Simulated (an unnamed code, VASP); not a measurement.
# NiS in two plane-wave programs

Wanted: the spread between two codes on one cell, functional and k mesh.

Calculated with the unnamed code; plane waves, with VASP 6.6.1 beside it; band structure at HSE06.

## 1. The structure

Symmetry: P6_3/mmc, No. 194, hexagonal system. The conventional cell has a = 3.430 Å, b = 3.430 Å, c = 5.340 Å, α = 90.00°, β = 90.00°, γ = 120.00°. Ni has 6 S at 2.39 Å and 2 Ni at 2.67 Å nearest. Nearest to S lie 6 Ni at 2.39 Å. Farther neighbours and most contacts between anions are not listed.

As a file:

```xyz
4
Lattice="3.4300 0.0000 0.0000 -1.7150 2.9705 0.0000 0.0000 0.0000 5.3400" Properties=species:S:1:pos:R:3 pbc="T T T"
Ni    0.0000    0.0000    0.0000
Ni    0.0000    0.0000    2.6700
S     0.0000    1.9803    1.3350
S     1.7150    0.9902    4.0050
```

## 2. VASP: band structure, HSE06

With cell and atoms fixed, the geometry can't cause a difference; cores, projectors, grids and the points listed under the comparison can.

Lines of VASP's logs that name or quote its potential files are left out.

The run reads the wave functions of an earlier VASP run, which isn't shown here.

INCAR

```
SYSTEM = NiS
PREC = Accurate
ENCUT = 400
EDIFF = 1E-06
NELM = 100
ISMEAR = 0
SIGMA = 0.02
LREAL = .FALSE.
ALGO = Normal
LHFCALC = .TRUE.
AEXX = 0.25
GGA = PE
HFSCREEN = 0.2
LASPH = .TRUE.
NBANDS = 24
ISPIN = 2
MAGMOM = 1.2 -1.2 0 0
LMAXMIX = 4
PRECFOCK = Fast
LORBIT = 11
LWAVE = .FALSE.
LCHARG = .FALSE.
KPAR = 8
```

POSCAR

```
NiS
1.0
    3.4300000000      0.0000000000      0.0000000000
   -1.7150000000      2.9704671350      0.0000000000
    0.0000000000      0.0000000000      5.3400000000
Ni S
2 2
Direct
    0.0000000000      0.0000000000      0.0000000000
    0.0000000000      0.0000000000      0.5000000000
    0.3333333333      0.6666666667      0.2500000000
    0.6666666667      0.3333333333      0.7500000000
```

KPOINTS

```
Automatic mesh
0
Gamma
5 5 3
0 0 0
```

KPOINTS_OPT

```
Line mode
6
Line-mode
Reciprocal
  0.00000000   0.00000000   0.00000000 GAMMA
  0.50000000   0.00000000   0.00000000 M

  0.50000000   0.00000000   0.00000000 M
  0.33333333   0.33333333   0.00000000 K

  0.33333333   0.33333333   0.00000000 K
  0.00000000   0.00000000   0.00000000 GAMMA

  0.00000000   0.00000000   0.00000000 GAMMA
  0.00000000   0.00000000   0.50000000 A

  0.00000000   0.00000000   0.50000000 A
  0.50000000   0.00000000   0.50000000 L

  0.50000000   0.00000000   0.50000000 L
  0.33333333   0.33333333   0.50000000 H

  0.33333333   0.33333333   0.50000000 H
  0.00000000   0.00000000   0.50000000 A

  0.50000000   0.00000000   0.50000000 L
  0.50000000   0.00000000   0.00000000 M

  0.33333333   0.33333333   0.00000000 K
  0.33333333   0.33333333   0.50000000 H
```

The projector-augmented-wave data sets are Ni and S (PBE family, release 64).

Run with:

```
mpirun -np 8 vasp_std
```

Numbers of over 12 decimals in the logs are rounded to 6 here.

Log:

```text
[banner, memory and clock lines left out]
running    8 mpi-ranks, on    1 nodes
 distrk:  each k-point on    1 cores,    8 groups
 distr:  one band on    1 cores,    1 groups

 POSCAR found type information on POSCAR NiS
 POSCAR found :  2 types and       4 ions
|                                                                             |
|           W    W    AA    RRRRR   N    N  II  N    N   GGGG   !!!           |
|           W    W   A  A   R    R  NN   N  II  NN   N  G    G  !!!           |
|           W    W  A    A  R    R  N N  N  II  N N  N  G       !!!           |
|           W WW W  AAAAAA  RRRRR   N  N N  II  N  N N  G  GGG   !            |
|           WW  WW  A    A  R   R   N   NN  II  N   NN  G    G                |
|           W    W  A    A  R    R  N    N  II  N    N   GGGG   !!!           |
|                                                                             |
|     For optimal performance we recommend to set                             |
|       NCORE = 2 up to number-of-cores-per-socket                            |
|     NCORE specifies how many cores store one orbital (NPAR=cpu/NCORE).      |
|     This setting can greatly improve the performance of VASP for DFT.       |
|     The default, NCORE=1 might be grossly inefficient on modern             |
|     multi-core architectures or massively parallel machines. Do your        |
|     Unfortunately you need to use the default for GW and RPA                |
|     calculations (for HF NCORE is supported but not extensively tested      |
|     yet).                                                                   |
|                                                                             |

 LDA part: xc-table for (Slater+PW92), standard interpolation
 found WAVECAR, reading the header
 POSCAR, INCAR and KPOINTS ok, starting setup
 FFT: planning ... GRIDC
 FFT: planning ... GRID_SOFT
 FFT: planning ... GRID
 reading WAVECAR
 the WAVECAR file was read successfully
 initial charge from wavefunction
 entering main loop
       N       E                     dE             d eps       ncg     rms          rms(c)
DAV:   1    -0.243252606323E+02   -0.24325E+02   -0.61477E-01  1288   0.267E+01    0.355E+00
DAV:   2    -0.243389585872E+02   -0.13698E-01   -0.13434E+00  1128   0.278E+01    0.401E+00
DAV:   3    -0.247354533432E+02   -0.39649E+00   -0.72881E-01  1120   0.251E+01    0.513E+00
DAV:   4    -0.257407954670E+02   -0.10053E+01   -0.49248E-01  1360   0.249E+01    0.504E+00
DAV:   5    -0.261800336249E+02   -0.43924E+00   -0.58556E-01  1392   0.233E+01    0.491E+00
DAV:   6    -0.262407973982E+02   -0.60764E-01   -0.43489E-01  1512   0.109E+01    0.380E+00
DAV:   7    -0.262468892179E+02   -0.60918E-02   -0.92084E-02  1200   0.243E+00    0.249E+00
DAV:   8    -0.262450412173E+02    0.18480E-02   -0.56364E-03  1264   0.757E-01    0.149E+00
DAV:   9    -0.262439179978E+02    0.11232E-02   -0.32257E-04  1720   0.364E-01    0.882E-01
DAV:  10    -0.262435296326E+02    0.38837E-03   -0.26783E-04  1328   0.197E-01    0.497E-01
DAV:  11    -0.262433935809E+02    0.13605E-03   -0.84975E-05  1320   0.171E-01    0.274E-01
DAV:  12    -0.262433490963E+02    0.44485E-04   -0.31915E-05  1192   0.436E-02    0.158E-01
DAV:  13    -0.262433352111E+02    0.13885E-04   -0.59352E-06  1176   0.257E-02    0.903E-02
DAV:  14    -0.262433308175E+02    0.43935E-05   -0.18064E-06   776   0.219E-02    0.508E-02
DAV:  15    -0.262433294422E+02    0.13753E-05   -0.12138E-06   728   0.132E-02    0.290E-02
DAV:  16    -0.262433290312E+02    0.41103E-06   -0.40348E-07   664   0.697E-03
   1 F= -.26243329E+02 E0= -.26243329E+02  d E =-.378394E-22  mag=    -0.0000
 Start KPOINTS_OPT (optional k-point list driver)
k-point batch [1-10\54]
       N       E                     dE             ncg
DAV:   1     0.322940768215E+04   -0.38408E+04      968
DAV:   2     0.913725893303E+03   -0.23157E+04     1008
DAV:   3     0.715460357886E+03   -0.19827E+03     1168
DAV:   4     0.707678667787E+03   -0.77817E+01     1200
DAV:   5     0.707485181842E+03   -0.19349E+00     1296
DAV:   6     0.707476964155E+03   -0.82177E-02     1336
DAV:   7     0.707476656575E+03   -0.30758E-03     1296
DAV:   8     0.707476646221E+03   -0.10354E-04      904
DAV:   9     0.707476645821E+03   -0.40052E-06      808
[...]
k-point batch [51-54\54]
       N       E                     dE             ncg
DAV:   1     0.752495094026E+04   -0.32146E+04      392
DAV:   2     0.662272385204E+04   -0.90223E+03      416
DAV:   3     0.655156662795E+04   -0.71157E+02      448
DAV:   4     0.654913193936E+04   -0.24347E+01      480
DAV:   5     0.654906713862E+04   -0.64801E-01      528
DAV:   6     0.654906458122E+04   -0.25574E-02      528
DAV:   7     0.654906446938E+04   -0.11184E-03      520
DAV:   8     0.654906446425E+04   -0.51224E-05      416
DAV:   9     0.654906446404E+04   -0.20996E-06      328
```

Parts of OUTCAR (step 2):

```text
ion  position               nearest neighbor table
   1  0.000  0.000  0.000-   3 2.39   4 2.39   4 2.39   3 2.39   4 2.39   3 2.39   2 2.67   2 2.67

  LATTYP: Found a hexagonal cell.
 ALAT       =     3.4300000000
 C/A-ratio  =     1.5568513120

 Subroutine GETGRP returns: Found 24 space group operations
 (whereof 12 operations were pure point group operations)

The static configuration has the point symmetry D_3d.
 The point group associated with its full space group is D_6h.

 Found     10 irreducible k-points:

   k-points           NKPTS =     10   k-points in BZ     NKDIM =     75   number of bands    NBANDS=     24

   dimension x,y,z NGX =    24 NGY =   24 NGZ =   36
   dimension x,y,z NGXF=    48 NGYF=   48 NGZF=   72

   ENCUT  =  400.0 eV  29.40 Ry    5.42 a.u.   5.59  5.59  8.71*2*pi/ulx,y,z

   NELECT =      32.0000    total number of electrons

 k-points in reciprocal lattice and weights: Automatic mesh
   0.00000000  0.00000000  0.00000000       0.013
   0.20000000  0.00000000  0.00000000       0.080
   0.40000000  0.00000000  0.00000000       0.080
   0.20000000  0.20000000  0.00000000       0.080
   0.40000000  0.20000000  0.00000000       0.080
   0.00000000  0.00000000  0.33333333       0.027
   0.20000000  0.00000000  0.33333333       0.160
   0.40000000  0.00000000  0.33333333       0.160
   0.20000000  0.20000000  0.33333333       0.160
   0.40000000  0.20000000  0.33333333       0.160

  exchange ACFDT corr.  =         0.00000000  see jH, gK, PRB 81, 115126

 average (electrostatic) potential at core
       1 -77.3614       2 -77.3614       3 -79.7057       4 -79.7057

 E-fermi :   7.6424

 spin component 1
 k-point     1 :       0.0000    0.0000    0.0000
  band No.  band energies     occupation
    ...
     12       5.7763      1.00000
     13       5.7763      1.00000
     14       6.7049      1.00000
     15       6.7049      1.00000
     16       7.4418      1.00000
     17      10.8149      0.00000
     18      10.8149      0.00000
     19      12.7377      0.00000
     20      13.6293      0.00000
     21      16.0414      0.00000
    ...

 k-point     2 :       0.2000    0.0000    0.0000
  band No.  band energies     occupation
    ...
     12       4.9871      1.00000
     13       5.3813      1.00000
     14       5.4736      1.00000
     15       6.3007      1.00000
     16       7.4012      1.00000
     17      10.3970      0.00000
     18      10.8488      0.00000
     19      14.0415      0.00000
     20      15.2614      0.00000
     21      15.9761      0.00000
    ...

 k-point     3 :       0.4000    0.0000    0.0000
  band No.  band energies     occupation
    ...
     12       4.1856      1.00000
     13       4.6315      1.00000
     14       4.9344      1.00000
     15       5.9424      1.00000
     16       6.4702      1.00000
     17      10.3668      0.00000
     18      11.0941      0.00000
     19      13.4844      0.00000
     20      14.0584      0.00000
     21      14.2029      0.00000
    ...

 k-point     4 :       0.2000    0.2000    0.0000
  band No.  band energies     occupation
    ...
     12       4.4378      1.00000
     13       4.9805      1.00000
     14       5.2221      1.00000
     15       5.2304      1.00000
     16       7.1785      1.00000
     17       9.9171      0.00000
     18      10.7954      0.00000
     19      13.3492      0.00000
     20      15.5531      0.00000
     21      16.4020      0.00000
    ...

 k-point     5 :       0.4000    0.2000    0.0000
  band No.  band energies     occupation
    ...
     12       4.2696      1.00000
     13       4.3042      1.00000
     14       4.7955      1.00000
     15       5.6032      1.00000
     16       6.2142      1.00000
     17      10.0148      0.00000
     18      10.1368      0.00000
     19      12.1676      0.00000
     20      15.4152      0.00000
     21      16.3414      0.00000
    ...

 k-point     6 :       0.0000    0.0000    0.3333
  band No.  band energies     occupation
    ...
     12       5.1624      1.00000
     13       5.1624      1.00000
     14       5.7874      1.00000
     15       7.5094      1.00000
     16       7.5094      1.00000
     17      10.7565      0.00000
     18      10.7565      0.00000
     19      13.5603      0.00000
     20      14.6569      0.00000
     21      16.1629      0.00000
    ...

  energy-cutoff  :      400.00
  volume of cell :       54.41
      direct lattice vectors                 reciprocal lattice vectors
     3.430000000  0.000000000  0.000000000     0.291545190  0.168323694  0.000000000
    -1.715000000  2.970467135  0.000000000     0.000000000  0.336647387  0.000000000
     0.000000000  0.000000000  5.340000000     0.000000000  0.000000000  0.187265918

 POSITION                                       TOTAL-FORCE (eV/Angst)
 -----------------------------------------------------------------------------------
      0.00000      0.00000      0.00000        -0.000000      0.000000     -0.000000
      0.00000      0.00000      2.67000        -0.000000      0.000000     -0.000000
     -0.00000      1.98031      1.33500         0.000000     -0.000000     -0.000000
      1.71500      0.99016      4.00500         0.000000      0.000000      0.000000
 -----------------------------------------------------------------------------------
    total drift:                                0.000001     -0.000006     -0.000011

  FREE ENERGIE OF THE ION-ELECTRON SYSTEM (eV)
  ---------------------------------------------------
  free  energy   TOTEN  =       -26.2433290312 eV

  energy  without entropy=      -26.2433290312  energy(sigma->0) =      -26.24332903

 total charge
# of ion       s       p       d       tot
------------------------------------------
    1        0.375   0.475   8.253   9.103
    2        0.375   0.475   8.253   9.103
    3        1.321   2.453   0.000   3.774
    4        1.321   2.453   0.000   3.774
--------------------------------------------------
tot          3.393   5.856  16.506  25.755

 magnetization (x)
# of ion       s       p       d       tot
------------------------------------------
    1       -0.012  -0.026   1.389   1.351
    2        0.012   0.026  -1.389  -1.351
    3        0.000   0.000   0.000   0.000
    4        0.000   0.000   0.000   0.000
--------------------------------------------------
tot          0.000   0.000   0.000   0.000

[... 1 further part left out ...]
```

The magnetic state follows from one typed start and may not be the lowest. Direct gaps are counted within one spin.

(Continued in part 2 of 2.)

[Lines on the potential files, build, host, timing and source positions are cut from VASP's logs without a mark.]

[Logs are printed without paths, hosts, clocks, repeated set-up lines and the standing remarks that a program may print on its own settings, such as how far it seeks lower states.]

[Hosts, paths, dates, database ids (printed as entryN), source tags and the programs' standing remarks are cut or masked in the printed files.]
